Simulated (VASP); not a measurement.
# Be5Au (F-43m) in VASP: relaxation of the atoms with r2SCAN

Aim: the relaxation of the atoms of Be5Au with r2SCAN.

Program: VASP 6.6.1. These are calculated values, not measurements. Logs are shortened: lines on timing, memory, paths and dates and some standing lists are left out, and cuts for length are marked.

## 1. The cell of the first run

It takes space group F-43m (No. 216, cubic). Conventional cell: a = 5.843 Å, b = 5.843 Å, c = 5.843 Å, α = 90.00°, β = 90.00°, γ = 90.00°. Within 2.7 Å of Be (site symmetry 3m) lie 9 Be at 2.06 to 2.42 Å and 3 Au at 2.42 Å. Be (site symmetry -43m) has 12 Be at 2.42 Å and 4 Au at 2.53 Å within 3.2 Å. Within 3.2 Å of Au (site symmetry -43m) lie 16 Be at 2.42 to 2.53 Å.

## 2. Relaxation of the atoms, r2SCAN (8.31 Å³/atom)

The input, POSCAR:

```
Be5Au
1.0
    0.0000000000      2.9215905964      2.9215905964
    2.9215905964      0.0000000000      2.9215905964
    2.9215905964      2.9215905964      0.0000000000
Be Au
5 1
Direct
    0.6245980860      0.6245980860      0.6245980860
    0.1262057420      0.6245980860      0.6245980860
    0.6245980860      0.6245980860      0.1262057420
    0.6245980860      0.1262057420      0.6245980860
    0.2500000000      0.2500000000      0.2500000000
    0.0000000000      0.0000000000      0.0000000000
```

The input, INCAR.step1:

```
PREC     = Accurate       # precision mode
ENCUT    = 520            # plane-wave cutoff, eV
ISMEAR   = 0              # smearing method
SIGMA    = 0.1            # smearing width, eV
LREAL    = False          # projectors in reciprocal space
LASPH    = True           # aspherical terms in the spheres
NELM     = 80             # most SCF steps
GGA      = PE             # functional
ALGO     = Normal         # electronic algorithm
EDIFF    = 1E-4           # SCF threshold, eV
LWAVE    = True           # write WAVECAR
LCHARG   = False          # write CHGCAR
```

The input, INCAR.step2:

```
PREC     = Accurate       # precision mode
ENCUT    = 520            # plane-wave cutoff, eV
EDIFF    = 1E-6           # SCF threshold, eV
ISMEAR   = 0              # smearing method
SIGMA    = 0.1            # smearing width, eV
LREAL    = False          # projectors in reciprocal space
LASPH    = True           # aspherical terms in the spheres
NELM     = 80             # most SCF steps
ALGO     = Normal         # electronic algorithm
ISIF     = 2              # what is computed and relaxed
LWAVE    = False          # write WAVECAR
LCHARG   = False          # write CHGCAR
METAGGA  = R2SCAN         # meta-GGA
LMIXTAU  = True         
IBRION   = 2              # ionic algorithm
NSW      = 50             # ionic steps
EDIFFG   = -0.01          # ionic threshold
ISTART   = 1
```

The input, KPOINTS:

```
Automatic mesh
0
Gamma
  10 10 10
```

Potentials or basis: VASP PAW PBE potentials, release 64 (Be, Au).

The run is started by

```
> cat potpaw_PBE.64/Be/POTCAR potpaw_PBE.64/Au/POTCAR > POTCAR
> cp INCAR.step1 INCAR
> mpirun -np 1 vasp_std > vasp.out
> cp INCAR.step2 INCAR
> mpirun -np 1 vasp_std > vasp.out
```

OUTCAR:

```text
PREC = Accurate
   ENCUT = 520
   EDIFF = 1E-6
   ISMEAR = 0
   LREAL = False
   LASPH = True
   NELM = 80
   ISIF = 2
   METAGGA = R2SCAN
   IBRION = 2
   NSW = 50
   EDIFFG = -0.01
   ISTART = 1

 ion  position               nearest neighbor table
   1  0.625  0.625  0.625-   2 2.06   3 2.06   4 2.06   2 2.07   4 2.07   3 2.07   6 2.42   6 2.42
                             6 2.42
   2  0.126  0.625  0.625-   1 2.06   3 2.06   4 2.06   4 2.07   3 2.07   1 2.07   6 2.42   6 2.42
                             6 2.42
   3  0.625  0.625  0.126-   1 2.06   2 2.06   4 2.06   4 2.07   2 2.07   1 2.07   6 2.42   6 2.42
                             6 2.42
   4  0.625  0.126  0.625-   1 2.06   2 2.06   3 2.06   2 2.07   3 2.07   1 2.07   6 2.42   6 2.42
                             6 2.42
   5  0.250  0.250  0.250-   6 2.53   6 2.53   6 2.53   6 2.53
   6  0.000  0.000  0.000-   1 2.42   3 2.42   4 2.42   1 2.42   2 2.42   3 2.42   1 2.42   2 2.42
                             4 2.42   2 2.42   3 2.42   4 2.42   5 2.53   5 2.53   5 2.53   5 2.53

  LATTYP: Found a face centered cubic cell.
 ALAT       =     5.8431811928

  Lattice vectors:

 A1 = (   0.0000000000,   2.9215905964,   2.9215905964)
 A2 = (   2.9215905964,   0.0000000000,   2.9215905964)
 A3 = (   2.9215905964,   2.9215905964,   0.0000000000)

Analysis of symmetry for initial positions (statically):
=====================================================================
 Subroutine PRICEL returns:
 Original cell was already a primitive cell.

 Routine SETGRP: Setting up the symmetry group for a
 face centered cubic supercell.

 Subroutine GETGRP returns: Found 24 space group operations
 (whereof 24 operations were pure point group operations)
 out of a pool of 48 trial point group operations.

The static configuration has the point symmetry T_d .

Analysis of symmetry for dynamics (positions and initial velocities):
=====================================================================
 Subroutine PRICEL returns:
 Original cell was already a primitive cell.

 Routine SETGRP: Setting up the symmetry group for a
 face centered cubic supercell.

 Subroutine GETGRP returns: Found 24 space group operations
 (whereof 24 operations were pure point group operations)
 out of a pool of 48 trial point group operations.

The dynamic configuration has the point symmetry T_d .

 Subroutine INISYM returns: Found 24 space group operations
 (whereof 24 operations are pure point group operations),
 and found     1 'primitive' translations

----------------------------------------------------------------------------------------

                                     Primitive cell

  volume of cell :      49.8756

  direct lattice vectors                    reciprocal lattice vectors
     0.000000000  2.921590596  2.921590596    -0.171139653  0.171139653  0.171139653
     2.921590596  0.000000000  2.921590596     0.171139653 -0.171139653  0.171139653
     2.921590596  2.921590596  0.000000000     0.171139653  0.171139653 -0.171139653

  length of vectors
     4.131753045  4.131753045  4.131753045     0.296422574  0.296422574  0.296422574

  position of ions in fractional coordinates (direct lattice)
     0.624598086  0.624598086  0.624598086
     0.126205742  0.624598086  0.624598086
     0.624598086  0.624598086  0.126205742
     0.624598086  0.126205742  0.624598086
     0.250000000  0.250000000  0.250000000
     0.000000000  0.000000000  0.000000000

  ion indices of the primitive-cell ions
   primitive index   ion index
                 1           1
                 2           2
                 3           3
                 4           4
                 5           5
                 6           6

----------------------------------------------------------------------------------------

 KPOINTS: Automatic mesh

Automatic generation of k-mesh.
 Grid dimensions read from file:
 generate k-points for:   10   10   10

 Generating k-lattice:

  Cartesian coordinates                     Fractional coordinates (reciprocal lattice)
    -0.017113965  0.017113965  0.017113965     0.100000000  0.000000000  0.000000000
     0.017113965 -0.017113965  0.017113965     0.000000000  0.100000000  0.000000000
     0.017113965  0.017113965 -0.017113965     0.000000000  0.000000000  0.100000000

  Length of vectors
     0.029642257  0.029642257  0.029642257

  Shift w.r.t. Gamma in fractional coordinates (k-lattice)
     0.000000000  0.000000000  0.000000000

 Subroutine IBZKPT returns following result:
 ===========================================

 Found     47 irreducible k-points:

 Following reciprocal coordinates:
            Coordinates               Weight
  0.000000  0.000000  0.000000      1.000000
  0.100000  0.000000  0.000000      8.000000
  0.200000  0.000000  0.000000      8.000000
  0.300000  0.000000  0.000000      8.000000
  0.400000  0.000000  0.000000      8.000000
  0.500000  0.000000  0.000000      4.000000
[... 16 lines left out ...]
  0.300000  0.300000  0.000000      6.000000
  0.400000  0.300000  0.000000     24.000000
 [... further k-points ...]
   k-points           NKPTS =     47   k-points in BZ     NKDIM =     47   number of bands    NBANDS=     14
   number of dos      NEDOS =    301   number of ions     NIONS =      6
   total plane-waves  NPLWV =  32768
   dimension x,y,z NGX =    32 NGY =   32 NGZ =   32
   dimension x,y,z NGXF=    64 NGYF=   64 NGZF=   64
   ions per type =               5   1
   NGX,Y,Z   is equivalent  to a cutoff of  12.88, 12.88, 12.88 a.u.
   NGXF,Y,Z  is equivalent  to a cutoff of  25.75, 25.75, 25.75 a.u.
 SYSTEM =  unknown system
   PREC   = accura    normal or accurate (medium, high low for compatibility)
   ISTART =      1    job   : 0-new  1-cont  2-samecut
   ICHARG =      0    charge: 1-file 2-atom 10-const
   ISPIN  =      1    spin polarized calculation?
   LNONCOLLINEAR =      F non collinear calculations
   LSORBIT =      F    spin-orbit coupling
   LASPH  =      T    aspherical Exc in radial PAW
   ENCUT  =  520.0 eV  38.22 Ry    6.18 a.u.   7.68  7.68  7.68*2*pi/ulx,y,z
   NELM   =     80;   NELMIN=  2; NELMDL=  0     # of ELM steps
   EDIFF  = 0.1E-05   stopping-criterion for ELM
   LREAL  =      F    real-space projection
   EDIFFG = -.1E-01   stopping-criterion for IOM
   NSW    =     50    number of steps for IOM
   IBRION =      2    ionic relax: 0-MD 1-quasi-New 2-CG
   NFREE  =      1    steps in history (QN), initial steepest desc. (CG)
   ISIF   =      2    stress and relaxation
   ISYM   =      2    0-nonsym 1-usesym 2-fastsym
   POTIM  = 0.5000    time-step for ionic-motion
   TEBEG  =    0.0;   TEEND  =   0.0 temperature during run
   PSTRESS=    0.0 pullay stress
   NELECT =      21.0000    total number of electrons
   NUPDOWN=      -1.0000    fix difference up-down
   EMIN   =  10.00;   EMAX   =-10.00  energy-range for DOS
   EFERMI =   0.00;   METHOD = LEGACY
   ISMEAR =     0;   SIGMA  =   0.10  broadening in eV -4-tet -1-fermi 0-gaus
   EFERMI_NEDOS =   21; number of points for ismear=-14 and -15
   IALGO  =     38    algorithm
   IMIX   =      4    mixing-type and parameters
     AMIX     =   0.40;   BMIX     =  1.00
     AMIX_MAG =   1.60;   BMIX_MAG =  1.00
  volume/ion in A,a.u.               =       8.31        56.10
  Fermi-wavevector in a.u.,A,eV,Ry     =   1.227021  2.318733 20.484658  1.505580
  Thomas-Fermi vector in A             =   2.362000
   LORBIT       =      0    0 simple, 1 ext, 2 COOP (PROOUT), +10 PAW based schemes
   METAGGA = R2SCAN    functional components
   LHFCALC =     F    Hartree Fock is set to
   AEXX    =    0.0000 exact exchange contribution
   IVDW    =     0    specifies the selected vdW correction
   LEPSILON=     F    determine dielectric tensor
   LRPA    =     F    only Hartree local field effects (RPA)
 conjugate gradient relaxation of ions
 non-spin polarized calculation
 Gauss-broadening in eV      SIGMA  =   0.10
  energy-cutoff  :      520.00
  volume of cell :       49.88
 maximum number of plane-waves:      1363
   NGX = 15   NGY = 15   NGZ = 15

--------------------------------------- Ionic step        1  -------------------------------------------

 number of electron      21.0000000 magnetization

 Free energy of the ion-electron system (eV)
  ---------------------------------------------------
  ext. energy  EPLUGINS =         0.00000000
  ---------------------------------------------------
  free energy    TOTEN  =       -72.38943746 eV

  energy without entropy =      -72.38316370  energy(sigma->0) =      -72.38630058

------------------------ aborting loop because EDIFF is reached ----------------------------------------

  FORCE on cell =-STRESS in cart. coord.  units (eV):
  Direction    XX          YY          ZZ          XY          YZ          ZX
  --------------------------------------------------------------------------------------
  -------------------------------------------------------------------------------------
  Total        7.4599914      7.4599914      7.4599914     -0.0000000     -0.0000000      0.0000000
  in kB      239.6408439    239.6408439    239.6408439     -0.0000000     -0.0000000      0.0000000
  external PRESSURE =     239.6408439 kB  Pullay stress =       0.0000000 kB
[... 65 lines left out ...]
  energy  without entropy=      -72.3832308593  energy(sigma->0) =      -72.38636672

--------------------------------------- Ionic step        3  -------------------------------------------

 number of electron      21.0000000 magnetization

 Free energy of the ion-electron system (eV)
  ---------------------------------------------------
  ext. energy  EPLUGINS =         0.00000000
  ---------------------------------------------------
  free energy    TOTEN  =       -72.38952322 eV

  energy without entropy =      -72.38325075  energy(sigma->0) =      -72.38638698

 E-fermi :  10.2606     XC(G=0): -12.6913

 val. band max:       10.0756911246   @ k =   0.4000   0.2000   0.1000
 cond. band min:      10.2869903157   @ k =   0.3000   0.1000   0.0000
 fundamental gap:      0.2112991911
 Fermi energy:        10.2605918802

 k-point     1 :       0.0000    0.0000    0.0000
  band No.  band energies     occupation
      1      -3.4572      2.00000
      2       1.4395      2.00000
      3       1.4395      2.00000
      4       1.4395      2.00000
      5       2.0472      2.00000
      6       2.0472      2.00000
      7       5.0801      2.00000
      8       8.5020      2.00000
      9       8.5020      2.00000
     10       8.5020      2.00000
     11      12.2472      0.00000
     12      12.2498      0.00000
     13      12.2498      0.00000
     14      12.2498      0.00000
[... 375 lines left out ...]
 k-point    24 :       0.4000    0.3000    0.0000
  band No.  band energies     occupation
      1      -1.5048      2.00000
      2       0.7711      2.00000
      3       1.1315      2.00000
      4       2.1894      2.00000
      5       2.4148      2.00000
      6       2.5863      2.00000
      7       3.8467      2.00000
      8       5.2928      2.00000
      9       5.3613      2.00000
     10       6.2556      2.00000
     11       8.9910      2.00000
     12      14.1634      0.00000
     13      14.8936      0.00000
     14      15.9155      0.00000

 [... further k-points ...]

------------------------ aborting loop because EDIFF is reached ----------------------------------------

  FORCE on cell =-STRESS in cart. coord.  units (eV):
  Direction    XX          YY          ZZ          XY          YZ          ZX
  --------------------------------------------------------------------------------------
  -------------------------------------------------------------------------------------
  Total        7.4577115      7.4577115      7.4577115      0.0000000      0.0000000     -0.0000000
  in kB      239.5676064    239.5676064    239.5676064      0.0000000      0.0000000     -0.0000000
  external PRESSURE =     239.5676064 kB  Pullay stress =       0.0000000 kB
[... 21 lines left out ...]
  FREE ENERGIE OF THE ION-ELECTRON SYSTEM (eV)
  ---------------------------------------------------
  free  energy   TOTEN  =       -72.3895232172 eV

  energy  without entropy=      -72.3832507476  energy(sigma->0) =      -72.38638698

 reached required accuracy - stopping structural energy minimisation
```

It took 3.1 min on 1 thread of Intel Xeon 8259CL, shared host; peak memory 0.21 GiB.

What came out:

* Free energy: -72.3895 eV
* Energy gained by relaxing: 0.0 meV/atom
* Ionic steps: 3
* Pressure after relaxing: 24.0 GPa
* Band gap on the k mesh: zero (an odd number of electrons rules out a gap without spin polarisation)

Final structure:
```yaml
crystal:
  lattice:
    - [0.00000, 2.92159, 2.92159]
    - [2.92159, 0.00000, 2.92159]
    - [2.92159, 2.92159, 0.00000]
  atoms:
    - { symbol: Be, position: [0.62448, 0.62448, 0.62448] }
    - { symbol: Be, position: [0.12655, 0.62448, 0.62448] }
    - { symbol: Be, position: [0.62448, 0.62448, 0.12655] }
    - { symbol: Be, position: [0.62448, 0.12655, 0.62448] }
    - { symbol: Be, position: [0.25000, 0.25000, 0.25000] }
    - { symbol: Au, position: [0.00000, 0.00000, 0.00000] }
```

Levels at points of the mesh, in eV from the Fermi level:
| k point | band 8 | band 9 | band 10 | band 11 | band 12 | band 13 |
| --- | --- | --- | --- | --- | --- | --- |
| (0.00, 0.00, 0.00) | -1.76 | -1.76 | -1.76 | 1.99 | 1.99 | 1.99 |
| (0.50, 0.00, 0.00) | -4.48 | -3.30 | -3.30 | 1.01 | 1.01 | 2.28 |
| (0.50, 0.50, 0.00) | -5.85 | -5.85 | -3.99 | -1.69 | 4.61 | 5.70 |

Caveat: the PAW data sets were made with another functional, which shifts forces and pressure a little; spin-orbit coupling is left out, which moves the levels of the heavy elements.

The gap in the log of VASP goes by the Fermi energy; the results here count the filled bands.